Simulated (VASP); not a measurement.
# BaIrO3 (Pm-3m) in VASP: single point with r2SCAN

Aim: the single point of BaIrO3 with r2SCAN.

All numbers are computed with VASP 6.6.1; they aren't measurements. Logs are shortened: lines on timing, memory, paths and dates and some standing lists are left out, and cuts for length are marked.

## 1. The cell of the first run

Symmetry: Pm-3m, No. 221, cubic system. Conventional cell: a = 3.943 Å, b = 3.943 Å, c = 3.943 Å, α = 90.00°, β = 90.00°, γ = 90.00°. Within 3.7 Å of Ba (site symmetry m-3m) lie 12 O at 2.79 Å and 8 Ir at 3.41 Å. Within 2.6 Å of Ir (site symmetry m-3m) lie 6 O at 1.97 Å. Within 2.6 Å of O (site symmetry 4/mmm) lie 2 Ir at 1.97 Å.

## 2. Single point, r2SCAN (12.26 Å³/atom)

Contents of POSCAR:

```
BaIrO3
1.0
    3.9428518761      0.0000000000      0.0000000000
    0.0000000000      3.9428518761      0.0000000000
    0.0000000000      0.0000000000      3.9428518761
Ba Ir O
1 1 3
Direct
    0.5000000000      0.5000000000      0.5000000000
    0.0000000000      0.0000000000      0.0000000000
    0.5000000000      0.0000000000      0.0000000000
    0.0000000000      0.5000000000      0.0000000000
    0.0000000000      0.0000000000      0.5000000000
```

Contents of INCAR.step1:

```
SYSTEM = BaIrO3
PREC     = Accurate       ! precision mode
ENCUT    = 770            ! plane-wave cutoff, eV
ISMEAR   = 0              ! smearing method
SIGMA    = 0.1            ! smearing width, eV
LREAL    = .False.        ! projectors in reciprocal space
LASPH    = .True.         ! aspherical terms in the spheres
NELM     = 120            ! most SCF steps
NBANDS   = 30             ! bands
GGA      = PE             ! functional
ALGO     = Normal         ! electronic algorithm
EDIFF    = 1E-5           ! SCF threshold, eV
LWAVE    = .True.         ! write WAVECAR
LCHARG   = .False.        ! write CHGCAR
GGA_COMPAT= .False.
```

Contents of INCAR.step2:

```
SYSTEM = BaIrO3
PREC     = Accurate       ! precision mode
ENCUT    = 770            ! plane-wave cutoff, eV
EDIFF    = 1E-6           ! SCF threshold, eV
ISMEAR   = 0              ! smearing method
SIGMA    = 0.1            ! smearing width, eV
LREAL    = .False.        ! projectors in reciprocal space
LASPH    = .True.         ! aspherical terms in the spheres
NELM     = 120            ! most SCF steps
ALGO     = Normal         ! electronic algorithm
ISIF     = 2              ! what is computed and relaxed
LWAVE    = .False.        ! write WAVECAR
LCHARG   = .False.        ! write CHGCAR
METAGGA  = R2SCAN         ! meta-GGA
LMIXTAU  = .True.       
NBANDS   = 30             ! bands
ISTART   = 1            
GGA_COMPAT= .False.
```

Contents of KPOINTS:

```
Automatic mesh
0
Gamma
  10 10 10
  0 0 0
```

Potentials or basis: VASP PAW PBE potentials, release 64 (Ba_sv, Ir_sv_GW, O).

Started as:

```console
$ cat potpaw_PBE.64/Ba_sv/POTCAR potpaw_PBE.64/Ir_sv_GW/POTCAR potpaw_PBE.64/O/POTCAR > POTCAR
$ cp INCAR.step1 INCAR
$ mpirun -np 1 vasp_std > vasp.out
$ cp INCAR.step2 INCAR
$ mpirun -np 1 vasp_std > vasp.out
```

OUTCAR:

```text
SYSTEM = BaIrO3
   PREC = Accurate
   ENCUT = 770
   EDIFF = 1E-6
   ISMEAR = 0
   LREAL = .False.
   LASPH = .True.
   NELM = 120
   ISIF = 2
   METAGGA = R2SCAN
   ISTART = 1

 ion  position               nearest neighbor table
   1  0.500  0.500  0.500-   3 2.79   4 2.79   5 2.79   3 2.79   4 2.79   3 2.79   5 2.79   3 2.79
                             4 2.79   5 2.79   4 2.79   5 2.79   2 3.41   2 3.41   2 3.41   2 3.41
   2  0.000  0.000  0.000-   3 1.97   4 1.97   5 1.97   5 1.97   4 1.97   3 1.97   1 3.41   1 3.41
                             1 3.41   1 3.41   1 3.41   1 3.41   1 3.41   1 3.41
   3  0.500  0.000  0.000-   2 1.97   2 1.97   1 2.79   1 2.79   1 2.79   1 2.79
   4  0.000  0.500  0.000-   2 1.97   2 1.97   1 2.79   1 2.79   1 2.79   1 2.79
   5  0.000  0.000  0.500-   2 1.97   2 1.97   1 2.79   1 2.79   1 2.79   1 2.79

  LATTYP: Found a simple cubic cell.
 ALAT       =     3.9428518761

  Lattice vectors:

 A1 = (   3.9428518761,   0.0000000000,   0.0000000000)
 A2 = (   0.0000000000,   3.9428518761,   0.0000000000)
 A3 = (   0.0000000000,   0.0000000000,   3.9428518761)

Analysis of symmetry for initial positions (statically):
=====================================================================
 Subroutine PRICEL returns:
 Original cell was already a primitive cell.

 Routine SETGRP: Setting up the symmetry group for a
 simple cubic supercell.

 Subroutine GETGRP returns: Found 48 space group operations
 (whereof 48 operations were pure point group operations)
 out of a pool of 48 trial point group operations.

The static configuration has the point symmetry O_h .

Analysis of symmetry for dynamics (positions and initial velocities):
=====================================================================
 Subroutine PRICEL returns:
 Original cell was already a primitive cell.

 Routine SETGRP: Setting up the symmetry group for a
 simple cubic supercell.

 Subroutine GETGRP returns: Found 48 space group operations
 (whereof 48 operations were pure point group operations)
 out of a pool of 48 trial point group operations.

The dynamic configuration has the point symmetry O_h .

 Subroutine INISYM returns: Found 48 space group operations
 (whereof 48 operations are pure point group operations),
 and found     1 'primitive' translations

----------------------------------------------------------------------------------------

                                     Primitive cell

[... 98 lines left out ...]
   EDIFFG = 0.1E-04   stopping-criterion for IOM
   NSW    =      0    number of steps for IOM
   IBRION =     -1    ionic relax: 0-MD 1-quasi-New 2-CG
   NFREE  =      0    steps in history (QN), initial steepest desc. (CG)
   ISIF   =      2    stress and relaxation
   ISYM   =      2    0-nonsym 1-usesym 2-fastsym
   POTIM  = 0.5000    time-step for ionic-motion
   TEBEG  =    0.0;   TEEND  =   0.0 temperature during run
   PSTRESS=    0.0 pullay stress
   NELECT =      45.0000    total number of electrons
   NUPDOWN=      -1.0000    fix difference up-down
   EMIN   =  10.00;   EMAX   =-10.00  energy-range for DOS
   EFERMI =   0.00;   METHOD = LEGACY
   ISMEAR =     0;   SIGMA  =   0.10  broadening in eV -4-tet -1-fermi 0-gaus
   EFERMI_NEDOS =   21; number of points for ismear=-14 and -15
   IALGO  =     38    algorithm
   IMIX   =      4    mixing-type and parameters
     AMIX     =   0.40;   BMIX     =  1.00
     AMIX_MAG =   1.60;   BMIX_MAG =  1.00
  volume/ion in A,a.u.               =      12.26        82.73
  Fermi-wavevector in a.u.,A,eV,Ry     =   1.476846  2.790834 29.675314  2.181074
  Thomas-Fermi vector in A             =   2.591323
   LORBIT       =      0    0 simple, 1 ext, 2 COOP (PROOUT), +10 PAW based schemes
   METAGGA = R2SCAN    functional components
   LHFCALC =     F    Hartree Fock is set to
   AEXX    =    0.0000 exact exchange contribution
   IVDW    =     0    specifies the selected vdW correction
   LEPSILON=     F    determine dielectric tensor
   LRPA    =     F    only Hartree local field effects (RPA)
 non-spin polarized calculation
 Gauss-broadening in eV      SIGMA  =   0.10
  energy-cutoff  :      770.00
  volume of cell :       61.30
 maximum number of plane-waves:      3016
 NGX is ok and might be reduce to    36
   NGX = 17   NGY = 17   NGZ = 17

 number of electron      45.0000005 magnetization

 Free energy of the ion-electron system (eV)
  ---------------------------------------------------
  ext. energy  EPLUGINS =         0.00000000
  ---------------------------------------------------
  free energy    TOTEN  =      -105.59845515 eV

  energy without entropy =     -105.58472172  energy(sigma->0) =     -105.59158843

 E-fermi :   6.3698     XC(G=0): -12.7253

 val. band max:        6.3672060280   @ k =   0.4000   0.4000   0.0000
 cond. band min:       6.4047198195   @ k =   0.5000   0.4000   0.2000
 fundamental gap:      0.0375137915
 Fermi energy:         6.3697512839

 k-point     1 :       0.0000    0.0000    0.0000
  band No.  band energies     occupation
      1     -89.5290      2.00000
      2     -45.7272      2.00000
      3     -45.7272      2.00000
      4     -45.7271      2.00000
      5     -20.9985      2.00000
      6     -14.4701      2.00000
[... 781 lines left out ...]
     29      14.1551      0.00000
     30      14.5677      0.00000

 [... further k-points ...]

------------------------ aborting loop because EDIFF is reached ----------------------------------------

  FORCE on cell =-STRESS in cart. coord.  units (eV):
  Direction    XX          YY          ZZ          XY          YZ          ZX
  --------------------------------------------------------------------------------------
  -------------------------------------------------------------------------------------
  Total        5.7983576      5.7983576      5.7983576     -0.0000000      0.0000000     -0.0000000
  in kB      151.5598590    151.5598590    151.5598590     -0.0000000      0.0000000     -0.0000000
  external PRESSURE =     151.5598590 kB  Pullay stress =       0.0000000 kB

 VOLUME and BASIS-vectors are now :
 -----------------------------------------------------------------------------
  energy-cutoff  :      770.00
  volume of cell :       61.30
      direct lattice vectors                 reciprocal lattice vectors
     3.942851876  0.000000000  0.000000000     0.253623527  0.000000000  0.000000000
     0.000000000  3.942851876  0.000000000     0.000000000  0.253623527  0.000000000
     0.000000000  0.000000000  3.942851876     0.000000000  0.000000000  0.253623527

 POSITION                                       TOTAL-FORCE (eV/Angst)
 -----------------------------------------------------------------------------------
      1.97143      1.97143      1.97143         0.000000      0.000000      0.000000
      0.00000      0.00000      0.00000         0.000000      0.000000      0.000000
      1.97143      0.00000      0.00000         0.000000      0.000000      0.000000
      0.00000      1.97143      0.00000         0.000000      0.000000      0.000000
      0.00000      0.00000      1.97143         0.000000      0.000000      0.000000
 -----------------------------------------------------------------------------------
    total drift:                                0.000000      0.000000     -0.000000

  FREE ENERGIE OF THE ION-ELECTRON SYSTEM (eV)
  ---------------------------------------------------
  free  energy   TOTEN  =      -105.5984551450 eV

  energy  without entropy=     -105.5847217152  energy(sigma->0) =     -105.59158843
```

Run time: 3.8 min. Hardware: 1 thread of Intel Xeon Platinum 8559C (Emerald Rapids), shared host; peak memory 0.35 GiB.

What came out:

* Free energy: -105.5985 eV
* Pressure: 15.2 GPa
* Band gap on the k mesh: zero (an odd number of electrons rules out a gap without spin polarisation)

Caveat: the cell stands under pressure; the PAW data sets were made with another functional, which shifts forces and pressure a little; spin-orbit coupling is left out, which moves the levels of the heavy elements; an odd number of electrons without spin polarisation forces a metal; a magnetic or distorted state may lie lower.

The gap in the log of VASP goes by the Fermi energy; the results here count the filled bands.